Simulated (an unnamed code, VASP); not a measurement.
# Cross-check of Ni3Se2 between VASP and the unnamed code

Aim: how closely do two programs agree when they are given the same cell, functional and k mesh? The structure shown is frame 150 of VASP's trajectory.

Main program and level: unnamed code; plane waves, with VASP 6.6.1 beside it; single point at PBEsol.

In doubt: too few empty bands were carried, so the values of those runs are not to be relied on.

## Step 1: Set-up

The cell holds 40 atoms: 16 Se and 24 Ni. Its edges and angles: a = 8.553 Å, b = 8.553 Å, c = 8.553 Å, α = 90.9°, β = 90.9°, γ = 90.9°. It derives from Ni3Se2.

## Step 2: VASP: dynamics, PBEsol

This run makes the geometry at which the two programs are then compared.

Lines of VASP's logs that name or quote its potential files are left out.

INCAR reads:

```
SYSTEM = Ni3Se2
PREC = Normal
ENCUT = 230
EDIFF = 1E-04
NELM = 120
ISMEAR = -1
SIGMA = 0.2154
LREAL = Auto
ALGO = VeryFast
GGA = PS
LWAVE = .FALSE.
LCHARG = .FALSE.
NCORE = 4
IBRION = 0
NSW = 150
POTIM = 2
TEBEG = 2500
TEEND = 2500
ISYM = 0
ISIF = 2
NELMIN = 4
MAXMIX = 40
NBLOCK = 5
RANDOM_SEED = 574562 0 0
NWRITE = 1
MDALGO = 0
SMASS = -1
```

POSCAR reads:

```
Ni3Se2
1.0
    6.0950970520      3.5190059237      4.8604972879
   -6.0950970520      3.5190059237      4.8604972879
    0.0000000000     -7.0380118474      4.8604972879
Se Ni
16 24
Direct
    0.3804858708      0.3804858708      0.3804858709
    0.3804858709      0.3804858709      0.8804858708
    0.3804858708      0.8804858708      0.3804858709
    0.3804858708      0.8804858708      0.8804858708
    0.8804858708      0.3804858708      0.3804858709
    0.8804858708      0.3804858708      0.8804858708
    0.8804858708      0.8804858708      0.3804858709
    0.8804858708      0.8804858708      0.8804858708
    0.1195141292      0.1195141292      0.1195141291
    0.1195141292      0.1195141292      0.6195141291
    0.1195141292      0.6195141292      0.1195141292
    0.1195141291      0.6195141291      0.6195141291
    0.6195141292      0.1195141292      0.1195141292
    0.6195141291      0.1195141291      0.6195141291
    0.6195141291      0.6195141291      0.1195141292
    0.6195141291      0.6195141291      0.6195141291
    0.1263807753      0.3736192247      0.2500000000
    0.1263807753      0.3736192247      0.7500000000
    0.1263807753      0.8736192247      0.2500000000
    0.1263807753      0.8736192247      0.7500000000
    0.6263807753      0.3736192247      0.2500000000
    0.6263807753      0.3736192247      0.7500000000
    0.6263807753      0.8736192247      0.2500000000
    0.6263807753      0.8736192247      0.7500000000
    0.3736192247      0.2500000000      0.1263807753
    0.3736192247      0.2500000000      0.6263807753
    0.3736192247      0.7500000000      0.1263807753
    0.3736192247      0.7500000000      0.6263807753
    0.8736192247      0.2500000000      0.1263807753
    0.8736192247      0.2500000000      0.6263807753
    0.8736192247      0.7500000000      0.1263807753
    0.8736192247      0.7500000000      0.6263807753
    0.2500000000      0.1263807753      0.3736192247
    0.2500000000      0.1263807753      0.8736192247
    0.2500000000      0.6263807753      0.3736192247
    0.2500000000      0.6263807753      0.8736192247
    0.7500000000      0.1263807753      0.3736192247
    0.7500000000      0.1263807753      0.8736192247
    0.7500000000      0.6263807753      0.3736192247
    0.7500000000      0.6263807753      0.8736192247
```

KPOINTS reads:

```
Automatic mesh
0
Gamma
2 2 2
0 0 0
```

Potentials, in the order of the species: Se and Ni (PBE family, release 64).

Launch:

```sh
> mpirun -np 4 vasp_std
```

Numbers of over 12 decimals in the logs are rounded to 6 here.

Output:

```text
[banner, memory and clock lines left out]
running    4 mpi-ranks, on    1 nodes
[...]
|                                                                             |
|               ----> ADVICE to this user running VASP <----                  |
|                                                                             |
|     You enforced a specific xc type in the INCAR file but a different       |
|     [... a line on the potential file left out ...]
|     I HOPE YOU KNOW WHAT YOU ARE DOING!                                     |
|                                                                             |

 LDA part: xc-table for (Slater+PW92), standard interpolation
 POSCAR, INCAR and KPOINTS ok, starting setup
[...]
prediction of wavefunctions initialized - no I/O
 entering main loop
       N       E                     dE             d eps       ncg     rms          rms(c)
RMM:   1     0.152349220767E+04    0.15235E+04   -0.82088E+04  1608   0.919E+02
[...]
142 T=  2522. E= -.18852800E+03 F= -.20124240E+03 E0= -.19832701E+03  EK= 0.12714E+02 SP= 0.00E+00 SK= 0.00E+00
    143 T=  2557. E= -.18852849E+03 F= -.20141843E+03 E0= -.19848887E+03  EK= 0.12890E+02 SP= 0.00E+00 SK= 0.00E+00
    144 T=  2603. E= -.18852973E+03 F= -.20164966E+03 E0= -.19870584E+03  EK= 0.13120E+02 SP= 0.00E+00 SK= 0.00E+00
    145 T=  2655. E= -.18853124E+03 F= -.20191780E+03 E0= -.19896010E+03  EK= 0.13387E+02 SP= 0.00E+00 SK= 0.00E+00
    146 T=  2500. E= -.18959680E+03 F= -.20219972E+03 E0= -.19922875E+03  EK= 0.12603E+02 SP= 0.00E+00 SK= 0.00E+00
    147 T=  2554. E= -.18959292E+03 F= -.20246605E+03 E0= -.19948321E+03  EK= 0.12873E+02 SP= 0.00E+00 SK= 0.00E+00
    148 T=  2601. E= -.18959420E+03 F= -.20270757E+03 E0= -.19971401E+03  EK= 0.13113E+02 SP= 0.00E+00 SK= 0.00E+00
    149 T=  2640. E= -.18959490E+03 F= -.20290589E+03 E0= -.19990294E+03  EK= 0.13311E+02 SP= 0.00E+00 SK= 0.00E+00
    150 T=  2669. E= -.18959495E+03 F= -.20305043E+03 E0= -.20003980E+03  EK= 0.13455E+02 SP= 0.00E+00 SK= 0.00E+00
Information: wavefunction orthogonal band  198  0.8810
Information: wavefunction orthogonal band  199  0.8767
Information: wavefunction orthogonal band  200  0.8976
[...]
prediction of wavefunctions
 wavefunctions rotated
```

Parts of OUTCAR (step 2):

```text
  Total      -56.8769160    -44.9699283    -57.8821902      2.2476418      1.2052664      3.6512881
  in kB     -145.6847335   -115.1861330   -148.2596464      5.7571177      3.0871735      9.3524223
  external PRESSURE =    -136.3768376 kB  Pullay stress =       0.0000000 kB

 POSITION                                       TOTAL-FORCE (eV/Angst)
 -----------------------------------------------------------------------------------
      0.25509     -0.04910      4.96285         0.252006      2.570388     -0.769066
      0.00642     -3.32352      7.39537        -0.459028     -0.428588      1.419414
     -3.14171      1.99570      7.44947        -0.587940      0.194245      0.094143
     -3.09301     -1.26523     11.40140         1.707549     -0.372733     -0.036812
      2.92866      1.79139      8.90087         0.263328     -1.028765      0.007169
      3.09035      4.29289      6.19765         1.138195      0.478193     -0.698542
      0.50239      2.49599     10.72571         0.622017     -0.438601      2.417562
      0.95363     -0.58476     11.98214        -0.581107      1.005707      0.525118
     -5.62010      3.13269      5.65670        -0.935025      2.509076      0.212025
     -0.39463     -3.31863      4.09834        -1.323520     -2.319470      0.805410
     -3.28833      1.33802      4.21286         0.792897      1.280348     -0.221487
     -3.47589     -0.86099      8.08512         0.685465     -0.972411     -0.356279
      3.54374      1.18794      4.85409        -1.317758     -2.067417     -1.670615
      3.39315     -2.21515      7.59026         0.096550      1.237616      0.168524
[...]
-----------------------------------------------------------------------------------
    total drift:                                0.021700     -0.028633      0.017642

  FREE ENERGIE OF THE ION-ELECTRON SYSTEM (eV)
  ---------------------------------------------------
  free  energy   TOTEN  =      -203.0504283640 eV

  energy  without entropy=     -197.0291700049  energy(sigma->0) =     -200.03979918

[... 3 further parts left out ...]
[key lines of the parts left out:]
E-fermi :   6.6000
```

This run has no spin polarisation, although Ni can carry a moment. LASPH is off, so gradient terms of the non-spherical density inside the spheres are left out; for open d or f shells this can shift gaps and moments.

## Step 3: unnamed code: single point, PBEsol

The unnamed code runs on its default PAW (the set named soft_2) files.

The same cell, functional, mesh and smearing now go to the unnamed code, which takes its cutoff from its data sets.

input.yaml reads:

```yaml
crystal:
  lattice:
    - [6.095097, 3.519006, 4.860497]
    - [-6.095097, 3.519006, 4.860497]
    - [0.0, -7.038012, 4.860497]
  atoms:
    - { symbol: Se, position: [0.3589527898, 0.3171013147, 0.3450034129] }
    - { symbol: Se, position: [0.3502936302, 0.3492406502, 0.821991399] }
    - { symbol: Se, position: [0.3476805446, 0.8631297655, 0.3218446837] }
    - { symbol: Se, position: [0.4682558242, 0.9757150164, 0.9017563556] }
    - { symbol: Se, position: [0.935513252, 0.4550193402, 0.4407358974] }
    - { symbol: Se, position: [0.8818656497, 0.374843366, 0.0183961844] }
    - { symbol: Se, position: [0.8949975344, 0.8125719061, 0.4991411078] }
    - { symbol: Se, position: [0.8722703358, 0.7158116445, 0.8771268246] }
    - { symbol: Se, position: [0.0752720403, 0.9973413691, 0.091197205] }
    - { symbol: Se, position: [0.0915151562, 0.1562603933, 0.5954172351] }
    - { symbol: Se, position: [0.0825371117, 0.622041405, 0.1621760559] }
    - { symbol: Se, position: [0.22856202, 0.79883826, 0.6360339326] }
    - { symbol: Se, position: [0.6798607642, 0.0984527899, 0.2203680623] }
    - { symbol: Se, position: [0.693977498, 0.1372762675, 0.7303676078] }
    - { symbol: Se, position: [0.5879856775, 0.5918321282, 0.1199136826] }
    - { symbol: Se, position: [0.51610275, 0.6423369183, 0.5011700383] }
    - { symbol: Ni, position: [0.1743150411, 0.3999792101, 0.0442317967] }
    - { symbol: Ni, position: [0.1341350198, 0.5226074264, 0.6706485593] }
    - { symbol: Ni, position: [0.037673051, 0.8499388771, 0.2858826755] }
    - { symbol: Ni, position: [0.2628223499, 0.0342044952, 0.7559568313] }
    - { symbol: Ni, position: [0.6182219643, 0.4083217773, 0.2908270952] }
    - { symbol: Ni, position: [0.6066680927, 0.3576942044, 0.5852940446] }
    - { symbol: Ni, position: [0.6667749345, 0.8309419691, 0.4178727985] }
    - { symbol: Ni, position: [0.3916639959, 0.6104598576, 0.73275079] }
    - { symbol: Ni, position: [0.3421877777, 0.1421496159, 0.0475407251] }
    - { symbol: Ni, position: [0.3602780568, 0.2459935917, 0.5786040957] }
    - { symbol: Ni, position: [0.3985323985, 0.7894006652, 0.0713371303] }
    - { symbol: Ni, position: [0.4876579751, 0.9719231148, 0.6125465135] }
    - { symbol: Ni, position: [0.9139137244, 0.1553561494, 0.2282221317] }
    - { symbol: Ni, position: [0.9228702023, 0.3737353813, 0.7209113494] }
    - { symbol: Ni, position: [0.7963688804, 0.8761620814, 0.1068494185] }
    - { symbol: Ni, position: [0.7965821603, 0.5992599519, 0.6261430881] }
    - { symbol: Ni, position: [0.1529039443, 0.1481743641, 0.3599950346] }
    - { symbol: Ni, position: [0.0976440416, 0.2128612399, 0.8921752263] }
    - { symbol: Ni, position: [0.3069645581, 0.5673495856, 0.2852288001] }
    - { symbol: Ni, position: [0.1596098496, 0.8240558789, 0.9011583954] }
    - { symbol: Ni, position: [0.8498894052, 0.1928860795, 0.4700134338] }
    - { symbol: Ni, position: [0.9575521995, 0.9820757961, 0.7744812817] }
    - { symbol: Ni, position: [0.8449184682, 0.6532962512, 0.2697592142] }
    - { symbol: Ni, position: [0.6315391347, 0.3752001462, 0.8913145601] }
hamiltonian:
  xc: pbesol
  pseudopotentials: { kind: paw }
kpoints:
  mp_grid: { grid: [2, 2, 2] }
scf:
  occupations: { method: fermi_dirac, width: 0.2154 }
  n_extra_bands: 14
output:
  forces: true
  stress: true
  eigenvalues: true
```

Launch:

```sh
> dft run input.yaml --threads 8 --pin off --max-ram 18432MiB --backend cpu --events-out ev --progress --plain --runs-dir out
```

Output:

```text
scf.n_extra_bands = 14 over 344 filled bands (N_el = 688.0): the run solves 358 bands
Engine: dft, aarch64-unknown-linux-gnu
Pseudopotentials: kind: paw
Pseudopotential: Se, paw, valence charge 16, recommended cutoff 420 eV (normal), Se.paw
Pseudopotential: Ni, paw, valence charge 18, recommended cutoff 420 eV (normal), Ni.paw
Functional definition: PBEsol
  exchange = pbesol_x
  correlation = pbesol_c
Crystal: 40 atoms, lattice volume = 625.508 Å³
Basis set: ecut = 420 eV, 12215 PW (Γ), exchange–correlation on 120×120×120 points (8 copies of the dense FFT grid, shifted against one another)
Bands: 358, of which v1, the nominal top of the filled ones, is band 344 counted from 1 (343 counted from 0)
Symmetry: 1 space group operations
Space group: P1 (ITA 1), of the structure as read, at distance tolerance 8.6e-5 Å
k-points: 8
Non-local potential: Se, projectors of the file, l = 0: 2, l = 1: 2, l = 2: 3, l = 3: 1
Non-local potential: Ni, projectors of the file, l = 0: 3, l = 1: 2, l = 2: 3, l = 3: 1
PAW form: soft (Blöchl's): semilocal exchange-correlation on the pseudo side does not see the compensation charge
PAW frozen core: Se, regenerated for the run's functional, and the local potential with it (the file was generated under x = pbe(κ = 0.804, μ = 0.219515), c = pbe(β = 0.066725))
PAW frozen core: Ni, regenerated for the run's functional, and the local potential with it (the file was generated under x = pbe(κ = 0.804, μ = 0.219515), c = pbe(β = 0.066725))
PAW one-centre angular grid: Se, 590 points (default); XC on 64 Gauss nodes
PAW one-centre angular grid: Ni, 590 points (default); XC on 64 Gauss nodes
Initial density: superposition of atomic densities (neutral atoms: chi_scale 0, normalization atom), corrected by the library's trained network
Initial wavefunctions: pseudopotential atomic-orbital guess
Functional: x = pbesol(κ = 0.804, μ = 0.123457), c = pbesol(β = 0.046)
SCF iter   1: F=—  HF=-226102.517626 eV  |F-HF|=—  |Δ(HF+E_count)|=         —  Δρ=2.47e-2  dr2=2.65e0  ethr=1.77e-3  ⟨swp⟩=5.0  Hψ=10273  notcnv=0
preconditioner: auto → LDOS  [metal: Δε(μ)=0.007 eV  Ē_g=4.129 eV  σ=0.215 eV  W_gap=0.01  n_scr=238 (ndim 8)  ℏωp=27.2 eV  f_vac=0.036  D(μ)=40.34/eV (n_scr^D=436)  β→1.0]
SCF iter   2: F=—  HF=-226102.711067 eV  |F-HF|=—  |Δ(HF+E_count)|=   1.93e-1  Δρ=2.54e-2  dr2=2.11e0  ethr=3.85e-4  ⟨swp⟩=2.0  Hψ=6264  notcnv=0
SCF iter   3: F=—  HF=-226102.250470 eV  |F-HF|=—  |Δ(HF+E_count)|=   4.61e-1  Δρ=5.22e-3  dr2=1.32e-1  ethr=3.07e-4  ⟨swp⟩=2.0  Hψ=3985  notcnv=0
SCF iter   4: F=—  HF=-226102.227513 eV  |F-HF|=—  |Δ(HF+E_count)|=   2.30e-2  Δρ=2.55e-3  dr2=3.10e-2  ethr=1.91e-5  ⟨swp⟩=2.0  Hψ=4264  notcnv=0
SCF iter   5: F=—  HF=-226102.224903 eV  |F-HF|=—  |Δ(HF+E_count)|=   2.61e-3  Δρ=7.35e-4  dr2=2.01e-3  ethr=4.51e-6  ⟨swp⟩=2.0  Hψ=4115  notcnv=0
SCF iter   6: F=—  HF=-226102.224796 eV  |F-HF|=—  |Δ(HF+E_count)|=   1.07e-4  Δρ=3.37e-4  dr2=4.90e-4  ethr=2.92e-7  ⟨swp⟩=2.9  Hψ=5727  notcnv=0
SCF iter   7: F=—  HF=-226102.224779 eV  |F-HF|=—  |Δ(HF+E_count)|=   1.70e-5  Δρ=1.46e-4  dr2=1.06e-4  ethr=7.12e-8  ⟨swp⟩=2.0  Hψ=4081  notcnv=0
SCF iter   8: F=—  HF=-226102.224758 eV  |F-HF|=—  |Δ(HF+E_count)|=   2.12e-5  Δρ=5.74e-5  dr2=2.03e-5  ethr=1.54e-8  ⟨swp⟩=2.0  Hψ=3035  notcnv=0
SCF iter   9: F=—  HF=-226102.224412 eV  |F-HF|=—  |Δ(HF+E_count)|=   3.46e-4  Δρ=2.12e-5  dr2=2.68e-6  ethr=2.94e-9  ⟨swp⟩=2.0  Hψ=3117  notcnv=0
SCF iter  10: F=—  HF=-226102.224412 eV  |F-HF|=—  |Δ(HF+E_count)|=   2.11e-8  Δρ=1.04e-5  dr2=5.90e-7  ethr=3.90e-10  ⟨swp⟩=2.5  Hψ=3468  notcnv=0
SCF iter  11: F=—  HF=-226102.224412 eV  |F-HF|=—  |Δ(HF+E_count)|=   2.39e-9  Δρ=4.66e-6  dr2=1.38e-7  ethr=8.57e-11  ⟨swp⟩=1.2  Hψ=2876  notcnv=0
SCF iter  12: F=-226102.224412 eV  HF=-226102.224412 eV  |F-HF|=2.33e-8  |Δ(HF+E_count)|=  2.91e-11  Δρ=2.01e-6  dr2=2.54e-8  ethr=1.45e-11  ⟨swp⟩=3.9  Hψ=8537  notcnv=0
WARN: the bands leave out some 3.543e-2 electrons a cell, over the threshold 1e-3 (by scf.eigensolver.empty_state_threshold): the first level above them, at 14.1150 eV, would hold 3.311e-2 of 2 at k-index 0, k = (0.0000, 0.0000, 0.0000) — raise scf.n_extra_bands (try 427 bands in all)
SCF 1 converged in 12 iterations: F = -226102.224412 eV  dr2 = 2.54e-8
  greatest PAW one-centre occupation: 1.002 electrons in one spin orbital (limit 2), on the Ni atom at site 32 (counted from 0), in its partial waves of l = 1
SCF converged after 12 iterations
Free energy (F): -226102.224412 eV
Harris-Foulkes:  -226102.224412 eV  (|F-HF|=2.33e-8)
Internal energy: -226096.191513 eV  (E = F + TS)
E sigma→0 (E₀):  -226099.207962 eV
Entropy (-TS):   -6.032899 eV (-150.822 meV/atom)
Fermi energy:    13.235175 eV
--- Per-component energies (eV) ---
  E_band       = -13962.642691
  E_kinetic    = 8721.499507
  E_local      = -139502.282592  (includes V_loc(G=0)·N_el)
  E_nonlocal   = 5999.870091
  E_hartree    = 62179.118505
  E_xc         = -3659.043651
  E_vxc        = -4165.464175  (∫ρ·V_xc dr)
  E_paw        = -68326.819678  (= ΣΔE_a)
  E_vpaw       = -9374.513601  (= ΣTr[D̂ρ^β])
  E_aug_tail   = 0.002061  (compensation charges beyond the density's cutoff)
  E_ewald      = -91529.405895
  E_core_change = 20.870139  (= ΣΔE_core)
  E_smearing   = -6.032899  (= −TS)
  E_closure    = -0.000000  (closes the sum)
  Σ components = -226102.224412   (vs F -226102.224412, Δ=0.00e0)
--- Forces (eV/Å), atoms counted from 1 ---
  atom   1  Se     0.25541187     2.55552445    -0.75943294
  atom   2  Se    -0.45591105    -0.44825154     1.45578127
  atom   3  Se    -0.59969683     0.19965817     0.05992207
  atom   4  Se     1.70157376    -0.39226909    -0.01467972
  atom   5  Se     0.26226013    -1.02326656     0.03250583
  atom   6  Se     1.14947900     0.47077177    -0.71374001
  atom   7  Se     0.58045397    -0.46125624     2.40518085
  atom   8  Se    -0.62261667     1.03239335     0.56203734
  atom   9  Se    -0.91892408     2.48068338     0.21037294
  atom  10  Se    -1.33582311    -2.28112597     0.78269473
  atom  11  Se     0.80590646     1.28131333    -0.20646026
  atom  12  Se     0.71487244    -0.98351451    -0.35576162
  atom  13  Se    -1.30833944    -2.06080296    -1.65259460
  atom  14  Se     0.11081368     1.25236763     0.16871140
  atom  15  Se    -0.34402844     1.40455522    -0.36139474
  atom  16  Se     1.68645600    -1.26710431    -0.39838672
  atom  17  Ni    -0.49973517    -0.30131959     1.66765332
  atom  18  Ni    -0.07367400     0.48717279     0.12813612
  atom  19  Ni     0.16060444    -0.47537379     1.55962586
  atom  20  Ni    -0.82190110    -0.14982502     0.01016162
  atom  21  Ni     0.63372120    -1.11576873     0.09911004
  atom  22  Ni     0.34115854     0.44775849     1.02400390
  atom  23  Ni    -2.61774312     0.90103276    -1.08821765
  atom  24  Ni     0.12908503    -0.07290261     0.41843389
[...]
atom  33  Ni     1.36356134     1.60484463    -1.15205891
  atom  34  Ni    -0.13592942    -0.44663340    -1.62014788
  atom  35  Ni     0.06856036     0.81002600     1.02443098
  atom  36  Ni     0.60546384    -0.68641929    -0.85500469
  atom  37  Ni    -1.11622505    -1.52658700     0.50128430
  atom  38  Ni    -0.15112475    -0.14747115    -0.52566397
  atom  39  Ni    -0.25674446    -0.96120029    -1.36664115
  atom  40  Ni    -0.17617545     0.20328644     0.01718786
  max |Σ_I F_I| component: 8.14e-5 eV/Å
--- Stress (GPa, compression-positive) ---
       -1.681613       0.552163       0.896982
        0.552163       1.314290       0.327205
        0.896982       0.327206      -1.634885
  P = ⅓ Tr σ = -0.6674 GPa (-6.674 kbar)
--- Band table (eV; the first three rows and the last of 8) ---
  k-point 0: bands = [... 340 lower, 13.0784, 13.0987, 13.1170, 13.1511, 13.2059, 13.2718, 13.3232, 13.3697, ... 10 higher]
  k-point 1: bands = [... 340 lower, 12.9849, 13.0359, 13.1079, 13.1506, 13.1818, 13.2357, 13.2880, 13.3208, ... 10 higher]
  k-point 2: bands = [... 340 lower, 12.9648, 12.9829, 13.0362, 13.0880, 13.1263, 13.1932, 13.2763, 13.3798, ... 10 higher]
  k-point 7: bands = [... 340 lower, 13.0370, 13.0496, 13.0988, 13.1688, 13.2437, 13.2593, 13.4177, 13.4248, ... 10 higher]
```

The job ended after 38 s (8 threads of Arm Neoverse V2, shared host; peak memory 7.7 GiB).

The run ends at a pressure of -0.67 GPa, with forces up to 3.4 eV/Å.

## Step 4: Comparison

Known differences besides the PAW data sets themselves: the data sets hold 688 valence electrons in the unnamed code (default PAW (the set named soft_2) files) and 336 in VASP; the cutoff is 420 eV in the unnamed code and 230 eV in VASP (PREC = Normal, projectors in real space); the unnamed code makes its cores anew for this functional, VASP keeps those of its PBE data sets; VASP leaves aspherical gradient terms in its spheres out (LASPH is not set), the unnamed code keeps them. Total energies have different zeros and are not compared.

Forces on 10 of the 40 atoms, picked by the larger force of the two programs (eV/Å; atoms numbered as in POSCAR):

```tsv
atom	unnamed code x, y, z	VASP x, y, z
Se1	0.255, 2.556, -0.759	0.252, 2.570, -0.769
Se7	0.580, -0.461, 2.405	0.622, -0.439, 2.418
Se9	-0.919, 2.481, 0.210	-0.935, 2.509, 0.212
Se10	-1.336, -2.281, 0.783	-1.324, -2.319, 0.805
Se13	-1.308, -2.061, -1.653	-1.318, -2.067, -1.671
Se16	1.686, -1.267, -0.398	1.648, -1.272, -0.399
Ni23	-2.618, 0.901, -1.088	-2.612, 0.893, -1.088
Ni29	1.065, 3.229, 0.445	1.100, 3.239, 0.502
Ni33	1.364, 1.605, -1.152	1.365, 1.647, -1.180
Ni37	-1.116, -1.527, 0.501	-1.089, -1.533, 0.508
```

The forces differ by 24 meV/Å r.m.s., which is 2.4 % of the r.m.s. force of 0.99 eV/Å (both taken over all components).

## Step 5: Summary of results

```json
{
 "r.m.s. force difference (single point, PBEsol)": "2.4 % of the r.m.s. force"
}
```

In words: The r.m.s. force difference is 2.4 % of the r.m.s. force (single point, PBEsol), within the 3 % picked in this series as the mark of a large difference. How closely two codes agree says nothing of how well the functional describes the real material.

[Lines on the potential files, build, host, timing and source positions are cut from VASP's logs without a mark.]

[Logs are printed without paths, hosts, clocks, repeated set-up lines and the standing remarks that a program may print on its own settings, such as how far it seeks lower states.]

[Hosts, paths, dates, database ids (printed as entryN), source tags and the programs' standing remarks are cut or masked in the printed files.]
